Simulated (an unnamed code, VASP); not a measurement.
# Si91C5 (crystal/amorphous interface of Si with 5 % C on Si sites, (110)): VASP beside the unnamed code

Aim: how closely do two programs agree when they are given the same cell, functional and k mesh? The cell is taken from a series of runs on this material, whose earlier steps may have relaxed, scaled, displaced or heated it; both programs get it as it stands.

Calculated with the unnamed code; plane waves, with VASP 6.6.1 beside it; PBE.

**1. Set-up**

The cell holds 192 atoms: 182 Si and 10 C. Its edges and angles: a = 10.864 Å, b = 15.364 Å, c = 23.197 Å, α = 90.0°, β = 90.0°, γ = 90.0°. It derives from Si (diamond Si). As first built, before any earlier steps moved the atoms or strained the cell (in the runner's words): A 2 x 2 x 3 block of diamond Si (a = 5.432 A), 5 % of Si replaced at random by C with its (110) planes normal to z; the lower 33 % held fixed, the rest melted at 3500 K for 10 ps and cooled to 500 K at 100 K/ps with the Tersoff potential (Tersoff, Phys. Rev. B 39, 5566 (1989)); then all atoms free for 10 ps at 500 K, the cell's length along z at zero stress. . The structure's axis is c.

**2. VASP: single point, PBE**

A single point takes one fixed geometry, so differences don't come from the geometry; what else differs is listed under the comparison.

Lines of VASP's logs that name or quote its potential files are left out.

INCAR reads:

```
SYSTEM = Si91C5
PREC = Accurate
ENCUT = 600
EDIFF = 1E-06
NELM = 120
ISMEAR = 0
SIGMA = 0.05
LREAL = Auto
ALGO = Normal
GGA = PE
NBANDS = 528
LORBIT = 11
LWAVE = .FALSE.
LCHARG = .FALSE.
ISIF = 2
LASPH = .TRUE.
GGA_COMPAT = .FALSE.
NCORE = 4
```

POSCAR reads:

```
Si91C5
1.0
   10.8640000000      0.0000000000      0.0000000000
    0.0000000000     15.3640200000      0.0000000000
    0.0000000000      0.0000000000     23.1970400000
Si C
182 10
Direct
    0.0943100000      0.9988200000      0.9263600000
    0.2354600000      0.9901600000      0.0076400000
    0.3635000000      0.3607200000      0.9923300000
    0.4889400000      0.3593400000      0.0791500000
    0.3534100000      0.1170400000      0.0001000000
    0.4693900000      0.1112100000      0.0866400000
    0.0910700000      0.9990800000      0.0853700000
    0.2155200000      0.9859200000      0.1662400000
    0.0918300000      0.2393200000      0.0801100000
    0.2167800000      0.2374400000      0.1652500000
    0.3480800000      0.1135000000      0.1684600000
    0.4696400000      0.1185800000      0.9113600000
    0.3544200000      0.3607400000      0.1611100000
    0.0994400000      0.2441200000      0.9194400000
    0.2308600000      0.2484000000      0.0001500000
    0.0992100000      0.4870300000      0.9338500000
    0.2402600000      0.4862800000      0.0023500000
    0.3559300000      0.8637800000      0.0058000000
    0.4736000000      0.8668300000      0.0902400000
    0.3505900000      0.6129300000      0.0088700000
    0.4693000000      0.6134600000      0.0937000000
    0.1025300000      0.4812800000      0.0862700000
    0.2335000000      0.4869800000      0.1693500000
    0.1027000000      0.7389200000      0.0916800000
    0.2287900000      0.7391200000      0.1815700000
    0.3530900000      0.6148100000      0.1776300000
    0.4610000000      0.6149800000      0.9217300000
    0.3475000000      0.8684800000      0.1722200000
    0.4753700000      0.8672700000      0.9208900000
    0.0871400000      0.7490700000      0.9330400000
[... 156 atom lines left out ...]
    0.1634200000      0.4380000000      0.2392000000
    0.0505600000      0.8704300000      0.5505300000
    0.6621700000      0.9897200000      0.3319200000
    0.8325500000      0.0516800000      0.8031300000
    0.3114900000      0.6696600000      0.5618300000
    0.7865300000      0.7267900000      0.6929300000
```

KPOINTS reads:

```
Automatic mesh
0
Gamma
1 1 1
0 0 0
```

PAW data sets: Si and C (PBE family, release 64).

On the command line:

```console
mpirun -np 16 vasp_gam
```

Numbers of over 12 decimals in the logs are rounded to 6 here.

What it wrote:

```text
[banner, memory and clock lines left out]
running   16 mpi-ranks, on    1 nodes
[...]
LDA part: xc-table for (Slater+PW92), standard interpolation
 POSCAR, INCAR and KPOINTS ok, starting setup
[...]
entering main loop
       N       E                     dE             d eps       ncg     rms          rms(c)
DAV:   1     0.407951467602E+04    0.40795E+04   -0.36489E+05  1056   0.144E+03
DAV:   2    -0.507297865461E+03   -0.45868E+04   -0.42983E+04  1320   0.227E+02
DAV:   3    -0.103869953507E+04   -0.53140E+03   -0.51086E+03  1328   0.677E+01
DAV:   4    -0.106087532237E+04   -0.22176E+02   -0.21928E+02  1304   0.157E+01
[...]
DAV:  22    -0.101814543577E+04   -0.27800E-04   -0.10713E-04  1240   0.125E-02    0.158E-02
DAV:  23    -0.101814544356E+04   -0.77818E-05   -0.27073E-05  1168   0.638E-03    0.113E-02
DAV:  24    -0.101814544364E+04   -0.83994E-07   -0.99388E-06  1248   0.430E-03
   1 F= -.10181454E+04 E0= -.10180967E+04  d E =-.975386E-01
```

Hardware: 16 MPI ranks of AMD EPYC 7R43 (Zen 3), shared host.

OUTCAR, selected parts (step 2):

```text
  FREE ENERGIE OF THE ION-ELECTRON SYSTEM (eV)
  ---------------------------------------------------
  free  energy   TOTEN  =     -1018.1454436400 eV

  energy  without entropy=    -1018.0479050829  energy(sigma->0) =    -1018.09667436
```

The run ends at a pressure of -0.34 GPa, with forces up to 2.8 eV/Å.

**3. The unnamed code: single point, PBE**

The unnamed code runs on its default PAW (the set named soft_2) files.

The same cell, functional, mesh and smearing now go to the unnamed code, which takes its cutoff from its data sets.

input.yaml reads:

```yaml
crystal:
  lattice:
    - [10.864, 0.0, 0.0]
    - [0.0, 15.36402, 0.0]
    - [0.0, 0.0, 23.19704]
  atoms:
    - { symbol: Si, position: [0.09431, 0.99882, 0.92636] }
    - { symbol: Si, position: [0.23546, 0.99016, 0.00764] }
    - { symbol: Si, position: [0.3635, 0.36072, 0.99233] }
    - { symbol: Si, position: [0.48894, 0.35934, 0.07915] }
    - { symbol: Si, position: [0.35341, 0.11704, 0.0001] }
    - { symbol: Si, position: [0.46939, 0.11121, 0.08664] }
    - { symbol: Si, position: [0.09107, 0.99908, 0.08537] }
    - { symbol: Si, position: [0.21552, 0.98592, 0.16624] }
    - { symbol: Si, position: [0.09183, 0.23932, 0.08011] }
    - { symbol: Si, position: [0.21678, 0.23744, 0.16525] }
    - { symbol: Si, position: [0.34808, 0.1135, 0.16846] }
    - { symbol: Si, position: [0.46964, 0.11858, 0.91136] }
    - { symbol: Si, position: [0.35442, 0.36074, 0.16111] }
    - { symbol: C, position: [0.47377, 0.37104, 0.92377] }
    - { symbol: Si, position: [0.09944, 0.24412, 0.91944] }
    - { symbol: Si, position: [0.23086, 0.2484, 0.00015] }
    - { symbol: Si, position: [0.09921, 0.48703, 0.93385] }
    - { symbol: Si, position: [0.24026, 0.48628, 0.00235] }
    - { symbol: Si, position: [0.35593, 0.86378, 0.0058] }
    - { symbol: Si, position: [0.4736, 0.86683, 0.09024] }
    - { symbol: Si, position: [0.35059, 0.61293, 0.00887] }
    - { symbol: Si, position: [0.4693, 0.61346, 0.0937] }
    - { symbol: Si, position: [0.10253, 0.48128, 0.08627] }
    - { symbol: Si, position: [0.2335, 0.48698, 0.16935] }
    - { symbol: Si, position: [0.1027, 0.73892, 0.09168] }
    - { symbol: Si, position: [0.22879, 0.73912, 0.18157] }
    - { symbol: Si, position: [0.35309, 0.61481, 0.17763] }
    - { symbol: Si, position: [0.461, 0.61498, 0.92173] }
    - { symbol: Si, position: [0.3475, 0.86848, 0.17222] }
    - { symbol: Si, position: [0.47537, 0.86727, 0.92089] }
[... 156 atom lines left out ...]
    - { symbol: Si, position: [0.86035, 0.40104, 0.84707] }
    - { symbol: Si, position: [0.05413, 0.77813, 0.5046] }
    - { symbol: Si, position: [0.72444, 0.74474, 0.84014] }
    - { symbol: Si, position: [0.21354, 0.74048, 0.84755] }
    - { symbol: Si, position: [0.95844, 0.88859, 0.34522] }
    - { symbol: Si, position: [0.435, 0.8773, 0.75129] }
kpoints:
  mp_grid: { grid: [1, 1, 1] }
hamiltonian:
  xc: pbe
scf:
  occupations: { method: gaussian, width: 0.05 }
output:
  forces: true
  stress: true
  populations: true
  dos:
    method: { smearing: { sigma: 0.08 } }
    de: 0.1
    projected:
      site_lists:
        C: [C]
        Si: [Si]
        crystal: [0, 1, 2, 3, 4, 5, 6, 7, 8, 9, 10, 11, 12, 13, 14, 15, 16, 17, 18, 19, 20, 21, 22, 23, 24, 25, 26, 27, 28, 29, 30, 31, 32, 33, 34, 35, 36, 37, 38, 39, 40, 41, 42, 43, 44, 45, 46, 47, 48, 49, 50, 51, 52, 53, 54, 55, 56, 57, 58, 59, 60, 61, 62, 63]
  eigenvalues: true
  write_density: true
  write_potential: true
  volumetric_format: npy
```

On the command line:

```console
dft run input.yaml --threads 4 --pin off --max-ram 15872MiB --backend cpu --events-out ev --progress --plain --runs-dir out
```

What it wrote:

```text
Engine: dft, x86_64-unknown-linux-gnu
Pseudopotentials: kind: paw
Pseudopotential: Si, paw, valence charge 4, recommended cutoff 420 eV (normal), Si.paw
Pseudopotential: C, paw, valence charge 4, recommended cutoff 420 eV (normal), C.paw
Functional definition: PBE
  parameter kappa = 0.804
  parameter beta = 0.066725
  exchange = pbe_x(kappa = kappa, mu = beta*pi^2/3)
  correlation = pbe_c(beta = beta)
Crystal: 192 atoms, lattice volume = 3871.927 Å³
Basis set: ecut = 420 eV, 75679 PW (Γ), exchange–correlation on 150×216×320 points (8 copies of the dense FFT grid, shifted against one another)
Bands: 576, of which v1, the nominal top of the filled ones, is band 384 counted from 1 (383 counted from 0)
Symmetry: 1 space group operations
Space group: P1 (ITA 1), of the structure as read, at distance tolerance 1.6e-4 Å
k-points: 1
Non-local potential: Si, projectors of the file, l = 0: 2, l = 1: 2, l = 2: 2
Non-local potential: C, projectors of the file, l = 0: 2, l = 1: 2, l = 2: 1
PAW form: soft (Blöchl's): semilocal exchange-correlation on the pseudo side does not see the compensation charge
PAW one-centre angular grid: Si, 110 points (default); XC on 64 Gauss nodes
PAW one-centre angular grid: C, 110 points (default); XC on 64 Gauss nodes
Initial density: superposition of atomic densities (neutral atoms: chi_scale 0, normalization atom), corrected by the library's trained network
Initial wavefunctions: pseudopotential atomic-orbital guess
Functional: x = pbe(κ = 0.804, μ = 0.219515), c = pbe(β = 0.066725)
SCF iter   1: F=—  HF=-118165.714187 eV  |F-HF|=—  |Δ(HF+E_count)|=         —  Δρ=4.24e-3  dr2=2.68e0  ethr=1.77e-3  ⟨swp⟩=6.0  Hψ=2676  notcnv=0  defer=100
preconditioner: auto → Kerker (q_TF=auto, 2.084 Å⁻¹)  [metal: Δε(μ)=0.029 eV  Ē_g=7.712 eV  σ=0.050 eV  W_gap=0.32  n_scr=598 (ndim 8)  ℏωp=16.5 eV  f_vac=0.007  D(μ)=58.79/eV (n_scr^D=288)]
SCF iter   2: F=—  HF=-118165.545850 eV  |F-HF|=—  |Δ(HF+E_count)|=   1.68e-1  Δρ=2.24e-3  dr2=1.06e0  ethr=3.49e-4  ⟨swp⟩=1.0  Hψ=663  notcnv=0  defer=120
SCF iter   3: F=—  HF=-118165.449545 eV  |F-HF|=—  |Δ(HF+E_count)|=   9.63e-2  Δρ=5.20e-4  dr2=1.67e-1  ethr=1.38e-4  ⟨swp⟩=3.0  Hψ=634  notcnv=0  defer=120
SCF iter   4: F=—  HF=-118165.445032 eV  |F-HF|=—  |Δ(HF+E_count)|=   4.51e-3  Δρ=2.43e-4  dr2=5.21e-2  ethr=2.17e-5  ⟨swp⟩=1.0  Hψ=396  notcnv=0  defer=120
SCF iter   5: F=—  HF=-118165.443958 eV  |F-HF|=—  |Δ(HF+E_count)|=   1.07e-3  Δρ=1.17e-4  dr2=1.65e-2  ethr=6.79e-6  ⟨swp⟩=2.0  Hψ=405  notcnv=0  defer=120
SCF iter   6: F=—  HF=-118165.443831 eV  |F-HF|=—  |Δ(HF+E_count)|=   1.27e-4  Δρ=8.00e-5  dr2=3.37e-3  ethr=2.15e-6  ⟨swp⟩=2.0  Hψ=405  notcnv=0  defer=120
SCF iter   7: F=—  HF=-118165.443829 eV  |F-HF|=—  |Δ(HF+E_count)|=   1.89e-6  Δρ=4.09e-5  dr2=6.59e-4  ethr=4.38e-7  ⟨swp⟩=2.0  Hψ=405  notcnv=0  defer=120
SCF iter   8: F=—  HF=-118165.443739 eV  |F-HF|=—  |Δ(HF+E_count)|=   8.94e-5  Δρ=1.64e-5  dr2=1.11e-4  ethr=8.59e-8  ⟨swp⟩=2.0  Hψ=778  notcnv=0  defer=120
SCF iter   9: F=—  HF=-118165.443744 eV  |F-HF|=—  |Δ(HF+E_count)|=   5.19e-6  Δρ=6.27e-6  dr2=1.57e-5  ethr=1.44e-8  ⟨swp⟩=2.0  Hψ=780  notcnv=0  defer=120
SCF iter  10: F=—  HF=-118165.443656 eV  |F-HF|=—  |Δ(HF+E_count)|=   8.90e-5  Δρ=3.33e-6  dr2=2.56e-6  ethr=2.04e-9  ⟨swp⟩=2.0  Hψ=961  notcnv=0  defer=180
SCF iter  11: F=—  HF=-118165.443656 eV  |F-HF|=—  |Δ(HF+E_count)|=   2.50e-7  Δρ=1.55e-6  dr2=5.86e-7  ethr=3.33e-10  ⟨swp⟩=3.0  Hψ=831  notcnv=0  defer=180
SCF iter  12: F=—  HF=-118165.443656 eV  |F-HF|=—  |Δ(HF+E_count)|=   5.35e-8  Δρ=7.53e-7  dr2=1.18e-7  ethr=7.63e-11  ⟨swp⟩=2.0  Hψ=405  notcnv=0  defer=180
SCF iter  13: F=-118165.443656 eV  HF=-118165.443656 eV  |F-HF|=9.88e-9  |Δ(HF+E_count)|=   1.65e-8  Δρ=3.43e-7  dr2=2.41e-8  ethr=1.30e-11  ⟨swp⟩=24.0  Hψ=5050  notcnv=0
SCF 1 converged in 13 iterations: F = -118165.443656 eV  dr2 = 2.41e-8
  greatest PAW one-centre occupation: 0.673 electrons in one spin orbital (limit 2), on the C atom at site 91 (counted from 0), in its partial waves of l = 0
SCF converged after 13 iterations
Free energy (F): -118165.443656 eV
Harris-Foulkes:  -118165.443656 eV  (|F-HF|=9.88e-9)
Internal energy: -118165.346248 eV  (E = F + TS)
E sigma→0 (E₀):  -118165.394952 eV
Entropy (-TS):   -0.097408 eV (-0.507 meV/atom)
Fermi energy:    5.992095 eV
--- Per-component energies (eV) ---
  E_band       = 584.913646
  E_kinetic    = 8157.737522
  E_local      = -8875.522669  (includes V_loc(G=0)·N_el)
  E_nonlocal   = 4967.092587
  E_hartree    = 2938.727682
  E_xc         = -10485.741528
  E_vxc        = -9049.539696  (∫ρ·V_xc dr)
  E_paw        = -94292.605948  (= ΣΔE_a)
  E_vpaw       = -492.309249  (= ΣTr[D̂ρ^β])
  E_aug_tail   = 0.001213  (compensation charges beyond the density's cutoff)
  E_ewald      = -20575.035107
  E_smearing   = -0.097408  (= −TS)
  E_closure    = 0.000000  (closes the sum)
[...]
--- Löwdin populations: 192 sites ---
  site symbol       q [e]
     0     Si      3.9553
     1     Si      3.9546
     2     Si      3.7093
     3     Si      3.9883
     4     Si      3.9633
     5     Si      3.9600
     6     Si      3.9708
     7     Si      3.9559
     8     Si      3.9456
     9     Si      3.6493
    10     Si      3.9830
    11     Si      3.9754
    12     Si      3.9641
    13      C      4.7825
    14     Si      3.9363
    15     Si      3.9771
    16     Si      3.9460
    17     Si      3.9717
    18     Si      3.9466
    19     Si      3.9473
    20     Si      3.9547
    21     Si      3.9605
    22     Si      3.9873
    23     Si      3.6795
[...]
184     Si      3.9509
   185     Si      3.9579
   186     Si      3.9736
   187     Si      3.5987
   188     Si      3.9979
   189     Si      3.9696
   190     Si      3.9973
   191     Si      3.9673
  spilling = 0.011411 (of n_electrons = 768.000000)
```

The job ended after 52 s (4 threads of Intel Xeon 6975P-C (Granite Rapids), shared host; peak memory 5.4 GiB).

**4. Side by side**

Known differences besides the potentials themselves: the cutoff is 420 eV in the unnamed code and 600 eV in VASP (PREC = Accurate, projectors in real space). Total energies have different zeros and are not compared.

Compared:

```csv
quantity,unnamed code,VASP,difference
pressure (GPa),-0.27,-0.34,+0.07
```

Forces on 10 of the 192 atoms, those with the largest forces and the largest differences (eV/Å; atoms numbered as in POSCAR):

```csv
atom,"unnamed code x, y, z","VASP x, y, z"
Si31,"-1.659, 1.795, -0.521","-1.659, 1.793, -0.520"
Si32,"-0.161, 0.282, 2.254","-0.157, 0.285, 2.244"
Si49,"0.778, 2.195, 0.431","0.777, 2.196, 0.426"
Si50,"-0.717, -1.782, -1.271","-0.719, -1.782, -1.268"
Si75,"-2.370, -0.595, 0.554","-2.363, -0.589, 0.555"
Si120,"-2.061, -0.372, -1.093","-2.060, -0.375, -1.094"
Si121,"-0.035, -0.122, 1.166","-0.050, -0.118, 1.172"
Si144,"1.204, -0.212, -2.486","1.197, -0.215, -2.480"
Si156,"-0.232, 1.003, -0.128","-0.225, 0.993, -0.125"
Si172,"0.781, -0.030, -0.527","0.782, -0.032, -0.515"
```

The forces differ by 3.4 meV/Å r.m.s., which is 0.5 % of the r.m.s. force of 0.675 eV/Å (both taken over all components).

**5. Summary of results**

| Quantity | Value |
| --- | --- |
| r.m.s. force difference (single point, PBE) | 0.51 % of the r.m.s. force |

What this shows: The r.m.s. force difference is 0.51 % of the r.m.s. force (single point, PBE), within the 3 % picked in this series as the mark of a large difference. Such differences can come from data sets, numerical settings and the points named under the comparisons, not from the functional's error against experiment.

[Lines on the potential files, build, host, timing and source positions are cut from VASP's logs without a mark.]

[Logs are printed without paths, hosts, clocks, repeated set-up lines and the standing remarks that a program may print on its own settings, such as how far it seeks lower states.]

[Hosts, paths, dates, database ids (printed as entryN), source tags and the programs' standing remarks are cut or masked in the printed files.]

[VASP runs that did not converge can be left out without a line of their own.]
